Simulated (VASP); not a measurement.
# Sr2CuCN2O2 (P4/mmm) in VASP: reference runs

Reference runs on Sr2CuCN2O2: the cell as given and a disturbed copy.

All numbers are computed with VASP 6.6.1; they aren't measurements. Logs are shortened: lines on timing, memory, paths and dates and some standing lists are left out, and cuts for length are marked.

### 1 The crystal as given

The structure is tetragonal, space group P4/mmm (No. 123). Conventional cell: a = 3.837 Å, b = 3.837 Å, c = 8.178 Å, α = 90.00°, β = 90.00°, γ = 90.00°. Sr (site symmetry 4mm) is surrounded by 4 O at 2.59 Å and 4 N at 2.93 Å. Cu (site symmetry 4/mmm) has 4 O at 1.92 Å as nearest neighbours. Around O (site symmetry mmm) lie 2 Cu at 1.92 Å. N (site symmetry 4mm) has 1 C at 1.25 Å as nearest neighbours. Around C (site symmetry 4/mmm) lie 2 N at 1.25 Å.

The cell comes from a database or a generator and needn't be the stable form of this composition.

### 2 Single point, PBE

File INCAR:

```
SYSTEM = Sr2CuCN2O2
PREC = Accurate ; ENCUT = 520
EDIFF = 1E-7 ; ISMEAR = -1
SIGMA = 0.05 ; LREAL = .FALSE.
LASPH = .TRUE. ; NELM = 80
ALGO = Normal ; ISIF = 2
LWAVE = .FALSE. ; LCHARG = .FALSE.
GGA = PE ; NBANDS = 38
```

File KPOINTS:

```
regular mesh
0
G
  7 7 4
  0 0 0
```

File POSCAR:

```
Sr2CuCN2O2
1.0
    3.8374490000      0.0000000000      0.0000000000
    0.0000000000      3.8374490000      0.0000000000
    0.0000000000      0.0000000000      8.1784480000
Sr Cu O N C
2 1 2 2 1
Direct
    0.5000000000      0.5000000000      0.2876210000
    0.5000000000      0.5000000000      0.7123790000
    0.0000000000      0.0000000000      0.5000000000
    0.5000000000      0.0000000000      0.5000000000
    0.0000000000      0.5000000000      0.5000000000
    0.0000000000      0.0000000000      0.1522330000
    0.0000000000      0.0000000000      0.8477670000
    0.0000000000      0.0000000000      0.0000000000
```

Potentials or basis: VASP PAW PBE potentials, release 64 (Sr_sv, Cu, O, N, C).

Started as:

```bash
$ cat potpaw_PBE.64/Sr_sv/POTCAR potpaw_PBE.64/Cu/POTCAR potpaw_PBE.64/O/POTCAR potpaw_PBE.64/N/POTCAR potpaw_PBE.64/C/POTCAR > POTCAR
$ mpirun -np 1 vasp_std > vasp.out
```

OUTCAR:

```text
SYSTEM = Sr2CuCN2O2
   PREC = Accurate
   ENCUT = 520
   EDIFF = 1E-7
   ISMEAR = -1
   LREAL = .FALSE.
   LASPH = .TRUE.
   NELM = 80
   ISIF = 2
   GGA = PE

 ion  position               nearest neighbor table
   1  0.500  0.500  0.288-   4 2.59   5 2.59   4 2.59   5 2.59   6 2.93   6 2.93   6 2.93   6 2.93
                             3 3.22   3 3.22   3 3.22   3 3.22   2 3.47   8 3.59   8 3.59   8 3.59
   2  0.500  0.500  0.712-   4 2.59   5 2.59   4 2.59   5 2.59   7 2.93   7 2.93   7 2.93   7 2.93
                             3 3.22   3 3.22   3 3.22   3 3.22   1 3.47   8 3.59   8 3.59   8 3.59
   3  0.000  0.000  0.500-   4 1.92   5 1.92   5 1.92   4 1.92   1 3.22   2 3.22   1 3.22   1 3.22
                             2 3.22   2 3.22   1 3.22   2 3.22
   4  0.500  0.000  0.500-   3 1.92   3 1.92   1 2.59   1 2.59   2 2.59   2 2.59
   5  0.000  0.500  0.500-   3 1.92   3 1.92   1 2.59   2 2.59   1 2.59   2 2.59
   6  0.000  0.000  0.152-   8 1.25   1 2.93   1 2.93   1 2.93   1 2.93
   7  0.000  0.000  0.848-   8 1.25   2 2.93   2 2.93   2 2.93   2 2.93
   8  0.000  0.000  0.000-   6 1.25   7 1.25   1 3.59   2 3.59   1 3.59   2 3.59   1 3.59   2 3.59
                             1 3.59   2 3.59

  LATTYP: Found a simple tetragonal cell.
 ALAT       =     3.8374490000
 C/A-ratio  =     2.1312199849

  Lattice vectors:

 A1 = (   3.8374490000,   0.0000000000,   0.0000000000)
 A2 = (   0.0000000000,   3.8374490000,   0.0000000000)
 A3 = (   0.0000000000,   0.0000000000,   8.1784480000)

Analysis of symmetry for initial positions (statically):
=====================================================================
 Subroutine PRICEL returns:
 Original cell was already a primitive cell.

 Routine SETGRP: Setting up the symmetry group for a
 simple tetragonal supercell.

 Subroutine GETGRP returns: Found 16 space group operations
 (whereof 16 operations were pure point group operations)
 out of a pool of 16 trial point group operations.

The static configuration has the point symmetry D_4h.

Analysis of symmetry for dynamics (positions and initial velocities):
=====================================================================
 Subroutine PRICEL returns:
 Original cell was already a primitive cell.

 Routine SETGRP: Setting up the symmetry group for a
 simple tetragonal supercell.

 Subroutine GETGRP returns: Found 16 space group operations
 (whereof 16 operations were pure point group operations)
 out of a pool of 16 trial point group operations.

The dynamic configuration has the point symmetry D_4h.

 Subroutine INISYM returns: Found 16 space group operations
 (whereof 16 operations are pure point group operations),
 and found     1 'primitive' translations

----------------------------------------------------------------------------------------

                                     Primitive cell

  volume of cell :     120.4359

  direct lattice vectors                    reciprocal lattice vectors
     3.837449000  0.000000000  0.000000000     0.260589782  0.000000000  0.000000000
     0.000000000  3.837449000  0.000000000     0.000000000  0.260589782  0.000000000
     0.000000000  0.000000000  8.178448000     0.000000000  0.000000000  0.122272588

  length of vectors
     3.837449000  3.837449000  8.178448000     0.260589782  0.260589782  0.122272588

  position of ions in fractional coordinates (direct lattice)
     0.500000000  0.500000000  0.287621000
     0.500000000  0.500000000  0.712379000
     0.000000000  0.000000000  0.500000000
     0.500000000  0.000000000  0.500000000
     0.000000000  0.500000000  0.500000000
     0.000000000  0.000000000  0.152233000
     0.000000000  0.000000000  0.847767000
     0.000000000  0.000000000  0.000000000

  ion indices of the primitive-cell ions
   primitive index   ion index
                 1           1
                 2           2
                 3           3
                 4           4
                 5           5
                 6           6
                 7           7
                 8           8

----------------------------------------------------------------------------------------

 KPOINTS: regular mesh

Automatic generation of k-mesh.
 Grid dimensions read from file:
 generate k-points for:    7    7    4

 Generating k-lattice:

  Cartesian coordinates                     Fractional coordinates (reciprocal lattice)
     0.037227112  0.000000000  0.000000000     0.142857143  0.000000000  0.000000000
     0.000000000  0.037227112  0.000000000     0.000000000  0.142857143  0.000000000
     0.000000000  0.000000000  0.030568147     0.000000000  0.000000000  0.250000000

  Length of vectors
     0.037227112  0.037227112  0.030568147

  Shift w.r.t. Gamma in fractional coordinates (k-lattice)
     0.000000000  0.000000000  0.000000000

 Subroutine IBZKPT returns following result:
 ===========================================

 Found     30 irreducible k-points:

 Following reciprocal coordinates:
            Coordinates               Weight
  0.000000  0.000000  0.000000      1.000000
  0.142857  0.000000  0.000000      4.000000
  0.285714  0.000000  0.000000      4.000000
  0.428571  0.000000  0.000000      4.000000
  0.142857  0.142857  0.000000      4.000000
  0.285714  0.142857  0.000000      8.000000
[... 16 lines left out ...]
  0.285714  0.000000  0.500000      4.000000
  0.428571  0.000000  0.500000      4.000000
 [... further k-points ...]
   k-points           NKPTS =     30   k-points in BZ     NKDIM =     30   number of bands    NBANDS=     38
   number of dos      NEDOS =    301   number of ions     NIONS =      8
   total plane-waves  NPLWV =  57600
   dimension x,y,z NGX =    30 NGY =   30 NGZ =   64
   dimension x,y,z NGXF=    60 NGYF=   60 NGZF=  128
   ions per type =               2   1   2   2   1
   NGX,Y,Z   is equivalent  to a cutoff of  13.00, 13.00, 13.01 a.u.
   NGXF,Y,Z  is equivalent  to a cutoff of  25.99, 25.99, 26.02 a.u.
 SYSTEM =  Sr2CuCN2O2
   PREC   = accura    normal or accurate (medium, high low for compatibility)
   ISTART =      0    job   : 0-new  1-cont  2-samecut
   ICHARG =      2    charge: 1-file 2-atom 10-const
   ISPIN  =      1    spin polarized calculation?
   LNONCOLLINEAR =      F non collinear calculations
   LSORBIT =      F    spin-orbit coupling
   LASPH  =      T    aspherical Exc in radial PAW
   ENCUT  =  520.0 eV  38.22 Ry    6.18 a.u.   7.14  7.14 15.21*2*pi/ulx,y,z
   NELM   =     80;   NELMIN=  2; NELMDL= -5     # of ELM steps
   EDIFF  = 0.1E-06   stopping-criterion for ELM
   LREAL  =      F    real-space projection
   EDIFFG = 0.1E-05   stopping-criterion for IOM
   NSW    =      0    number of steps for IOM
   IBRION =     -1    ionic relax: 0-MD 1-quasi-New 2-CG
   NFREE  =      0    steps in history (QN), initial steepest desc. (CG)
   ISIF   =      2    stress and relaxation
   ISYM   =      2    0-nonsym 1-usesym 2-fastsym
   POTIM  = 0.5000    time-step for ionic-motion
   TEBEG  =    0.0;   TEEND  =   0.0 temperature during run
   PSTRESS=    0.0 pullay stress
   NELECT =      57.0000    total number of electrons
   NUPDOWN=      -1.0000    fix difference up-down
   EMIN   =  10.00;   EMAX   =-10.00  energy-range for DOS
   EFERMI =   0.00;   METHOD = LEGACY
   ISMEAR =    -1;   SIGMA  =   0.05  broadening in eV -4-tet -1-fermi 0-gaus
   EFERMI_NEDOS =   21; number of points for ismear=-14 and -15
   IALGO  =     38    algorithm
   IMIX   =      4    mixing-type and parameters
     AMIX     =   0.40;   BMIX     =  1.00
     AMIX_MAG =   1.60;   BMIX_MAG =  1.00
  volume/ion in A,a.u.               =      15.05       101.59
  Fermi-wavevector in a.u.,A,eV,Ry     =   1.275796  2.410904 22.145580  1.627654
  Thomas-Fermi vector in A             =   2.408488
   LORBIT       =      0    0 simple, 1 ext, 2 COOP (PROOUT), +10 PAW based schemes
   GGA     = PE    functional components
   LHFCALC =     F    Hartree Fock is set to
   AEXX    =    0.0000 exact exchange contribution
   IVDW    =     0    specifies the selected vdW correction
   LEPSILON=     F    determine dielectric tensor
   LRPA    =     F    only Hartree local field effects (RPA)
 non-spin polarized calculation
  energy-cutoff  :      520.00
  volume of cell :      120.44
 maximum number of plane-waves:      3260
 NGX is ok and might be reduce to    30
   NGX = 15   NGY = 15   NGZ = 31

 number of electron      56.9999987 magnetization

 Free energy of the ion-electron system (eV)
  ---------------------------------------------------
  ext. energy  EPLUGINS =         0.00000000
  ---------------------------------------------------
  free energy    TOTEN  =       -52.77247899 eV

  energy without entropy =      -52.76189620  energy(sigma->0) =      -52.76718759

 E-fermi :   3.2835     XC(G=0):  -9.6893

 val. band max:        3.1985849247   @ k =   0.2857   0.1429   0.5000
 cond. band min:       3.4041190855   @ k =   0.4286   0.1429   0.0000
 fundamental gap:      0.2055341608
 Fermi energy:         3.2835441401

 k-point     1 :       0.0000    0.0000    0.0000
  band No.  band energies     occupation
      1     -31.2052      2.00000
      2     -31.1657      2.00000
      3     -15.8053      2.00000
      4     -15.2731      2.00000
      5     -13.9756      2.00000
      6     -13.4917      2.00000
[... 30 lines left out ...]
     37       9.1219      0.00000
     38      10.0242      0.00000

 k-point     2 :       0.1429    0.0000    0.0000
  band No.  band energies     occupation
      1     -31.2004      2.00000
      2     -31.1616      2.00000
      3     -15.7292      2.00000
      4     -15.2830      2.00000
      5     -14.1366      2.00000
      6     -13.5190      2.00000
[... 30 lines left out ...]
     37       9.0515      0.00000
     38       9.6352      0.00000

 k-point     3 :       0.2857    0.0000    0.0000
  band No.  band energies     occupation
      1     -31.1898      2.00000
      2     -31.1525      2.00000
      3     -15.5336      2.00000
      4     -15.2983      2.00000
      5     -14.4575      2.00000
      6     -13.6426      2.00000
[... 30 lines left out ...]
     37       9.2793      0.00000
     38       9.7949      0.00000

 k-point     4 :       0.4286    0.0000    0.0000
  band No.  band energies     occupation
      1     -31.1813      2.00000
      2     -31.1451      2.00000
      3     -15.4259      2.00000
      4     -15.1400      2.00000
      5     -14.8001      2.00000
      6     -13.7642      2.00000
[... 30 lines left out ...]
     37       9.8149      0.00000
     38       9.8686      0.00000
[... 703 lines left out ...]
      4     -15.2945      2.00000
      5     -14.1535      2.00000
      6     -13.4565      2.00000
[... 30 lines left out ...]
     37       9.2282      0.00000
     38       9.7919      0.00000

 k-point    23 :       0.2857    0.0000    0.5000
  band No.  band energies     occupation
      1     -31.1892      2.00000
      2     -31.1532      2.00000
      3     -15.5301      2.00000
      4     -15.2826      2.00000
      5     -14.5263      2.00000
      6     -13.4364      2.00000
[... 30 lines left out ...]
     37       9.5546      0.00000
     38       9.6479      0.00000

 k-point    24 :       0.4286    0.0000    0.5000
  band No.  band energies     occupation
      1     -31.1806      2.00000
      2     -31.1458      2.00000
      3     -15.2943      2.00000
      4     -15.2764      2.00000
      5     -14.8585      2.00000
      6     -13.3913      2.00000
[... 30 lines left out ...]
     37       9.5100      0.00000
     38       9.7448      0.00000

 [... further k-points ...]

------------------------ aborting loop because EDIFF is reached ----------------------------------------

  FORCE on cell =-STRESS in cart. coord.  units (eV):
  Direction    XX          YY          ZZ          XY          YZ          ZX
  --------------------------------------------------------------------------------------
  -------------------------------------------------------------------------------------
  Total        0.4260666      0.4260666      0.1904395      0.0000000      0.0000000      0.0000000
  in kB        5.6680275      5.6680275      2.5334451      0.0000000      0.0000000      0.0000000
  external PRESSURE =       4.6231667 kB  Pullay stress =       0.0000000 kB

 VOLUME and BASIS-vectors are now :
 -----------------------------------------------------------------------------
  energy-cutoff  :      520.00
  volume of cell :      120.44
      direct lattice vectors                 reciprocal lattice vectors
     3.837449000  0.000000000  0.000000000     0.260589782  0.000000000  0.000000000
     0.000000000  3.837449000  0.000000000     0.000000000  0.260589782  0.000000000
     0.000000000  0.000000000  8.178448000     0.000000000  0.000000000  0.122272588

 POSITION                                       TOTAL-FORCE (eV/Angst)
 -----------------------------------------------------------------------------------
      1.91872      1.91872      2.35229         0.000000     -0.000000      0.012758
      1.91872      1.91872      5.82615        -0.000000      0.000000     -0.012758
      0.00000      0.00000      4.08922        -0.000000     -0.000000      0.000000
      1.91872      0.00000      4.08922        -0.000000     -0.000000      0.000000
      0.00000      1.91872      4.08922        -0.000000     -0.000000      0.000000
      0.00000      0.00000      1.24503        -0.000000     -0.000000      0.027525
      0.00000      0.00000      6.93342        -0.000000     -0.000000     -0.027525
      0.00000      0.00000      0.00000        -0.000000     -0.000000      0.000000
 -----------------------------------------------------------------------------------
    total drift:                                0.000000      0.000000      0.000000

  FREE ENERGIE OF THE ION-ELECTRON SYSTEM (eV)
  ---------------------------------------------------
  free  energy   TOTEN  =       -52.7724789854 eV

  energy  without entropy=      -52.7618962021  energy(sigma->0) =      -52.76718759
```

Run time: 3.4 min. Hardware: 1 thread of Intel Xeon Platinum 8259CL at 2.50GHz (Skylake/Cascade Lake), shared host; peak memory 0.32 GiB.

Results:

```yaml
Free_energy: -52.7725 eV
Pressure: 0.5 GPa
Largest_force: 0.028 eV/Å
Band_gap_on_the_k_mesh: none (metal or under the smearing width)
```

Forces in eV/Å, atoms in the order of the input:
```
Sr   0.000  0.000  0.013
Sr   0.000  0.000 -0.013
Cu   0.000  0.000  0.000
O    0.000  0.000  0.000
O    0.000  0.000  0.000
N    0.000  0.000  0.028
N    0.000  0.000 -0.028
C    0.000  0.000  0.000
```

Stress tensor (GPa, compression positive):
```
0.57 0.00 0.00
0.00 0.57 0.00
0.00 0.00 0.25
```

Caveat: the standard files for N, O and F lose accuracy on very short bonds; an odd number of electrons without spin polarisation forces a metal; a magnetic or distorted state may lie lower; the run has no spin polarisation; semilocal functionals often make such compounds metallic where correlation or magnetic order opens a gap, which also shifts bond lengths. With open d or f shells a metallic result of PBE can be an artefact of self-interaction; +U or a hybrid may open a gap.

### 3 Single point, PBE (atoms moved at random, drawn with an rms of 0.05 Å)

File INCAR:

```
ALGO = Normal
EDIFF = 1E-7
ENCUT = 520
GGA = PE
ISIF = 2
ISMEAR = -1
LASPH = True
LCHARG = False
LREAL = False
LWAVE = False
NBANDS = 38
NELM = 100
PREC = Accurate
SIGMA = 0.05
```

File KPOINTS:

```
k-points
0
Gamma
  7 7 4
```

File POSCAR:

```
Sr2CuCN2O2
1.0
    3.8374490000      0.0000000000      0.0000000000
    0.0000000000      3.8374490000      0.0000000000
    0.0000000000      0.0000000000      8.1784480000
Sr Cu O N C
2 1 2 2 1
Direct
    0.4931280000      0.4944980000      0.2830760000
    0.4910480000      0.5055420000      0.7077310000
   -0.0018010000     -0.0017880000      0.5016440000
    0.4985390000     -0.0047430000      0.5015030000
    0.0034250000      0.5055490000      0.5023260000
   -0.0040070000      0.0041520000      0.1483920000
   -0.0023380000     -0.0017710000      0.8512120000
    0.0015070000     -0.0014450000      0.0072100000
```

Potentials or basis: VASP PAW PBE potentials, release 64 (Sr_sv, Cu, O, N, C).

Started as:

```bash
$ cat potpaw_PBE.64/Sr_sv/POTCAR potpaw_PBE.64/Cu/POTCAR potpaw_PBE.64/O/POTCAR potpaw_PBE.64/N/POTCAR potpaw_PBE.64/C/POTCAR > POTCAR
$ mpirun -np 1 vasp_std > vasp.out
```

It took 10 min on 1 thread of Intel Xeon Platinum 8259CL at 2.50GHz (Skylake/Cascade Lake), shared host; peak memory 0.56 GiB.

It converged, with:

* Free energy: -52.3515 eV
* Pressure: 4.0 GPa
* Largest force: 10.181 eV/Å
* Band gap on the k mesh: none (metal or under the smearing width)

Forces on the atoms (eV/Å):
```
Sr    0.066   0.044   0.403
Sr    0.125  -0.091   0.563
Cu   -0.015   0.438   0.011
O     0.006   0.175  -0.378
O    -0.168  -0.569  -0.392
N    -0.033   0.084   8.651
N     0.135  -0.067   1.322
C    -0.116  -0.014 -10.180
```

Stress tensor (GPa, compression positive):
```
 0.55  0.00 -0.14
 0.00  0.59  0.00
-0.14  0.00 10.75
```

Levels at points of the mesh, in eV from the Fermi level:
| k point | band 26 | band 27 | band 28 | band 29 | band 30 | band 31 | band 32 | band 33 |
| --- | --- | --- | --- | --- | --- | --- | --- | --- |
| (0.00, 0.00, 0.00) | -1.84 | -1.81 | -1.12 | -1.12 | 1.75 | 3.17 | 3.41 | 5.08 |
| (0.00, 0.00, 0.50) | -1.91 | -1.86 | -1.05 | -1.05 | 2.03 | 3.41 | 3.60 | 4.75 |

Caveat: the standard files for N, O and F lose accuracy on very short bonds; an odd number of electrons without spin polarisation forces a metal; a magnetic or distorted state may lie lower; the run has no spin polarisation; semilocal functionals often make such compounds metallic where correlation or magnetic order opens a gap, which also shifts bond lengths.
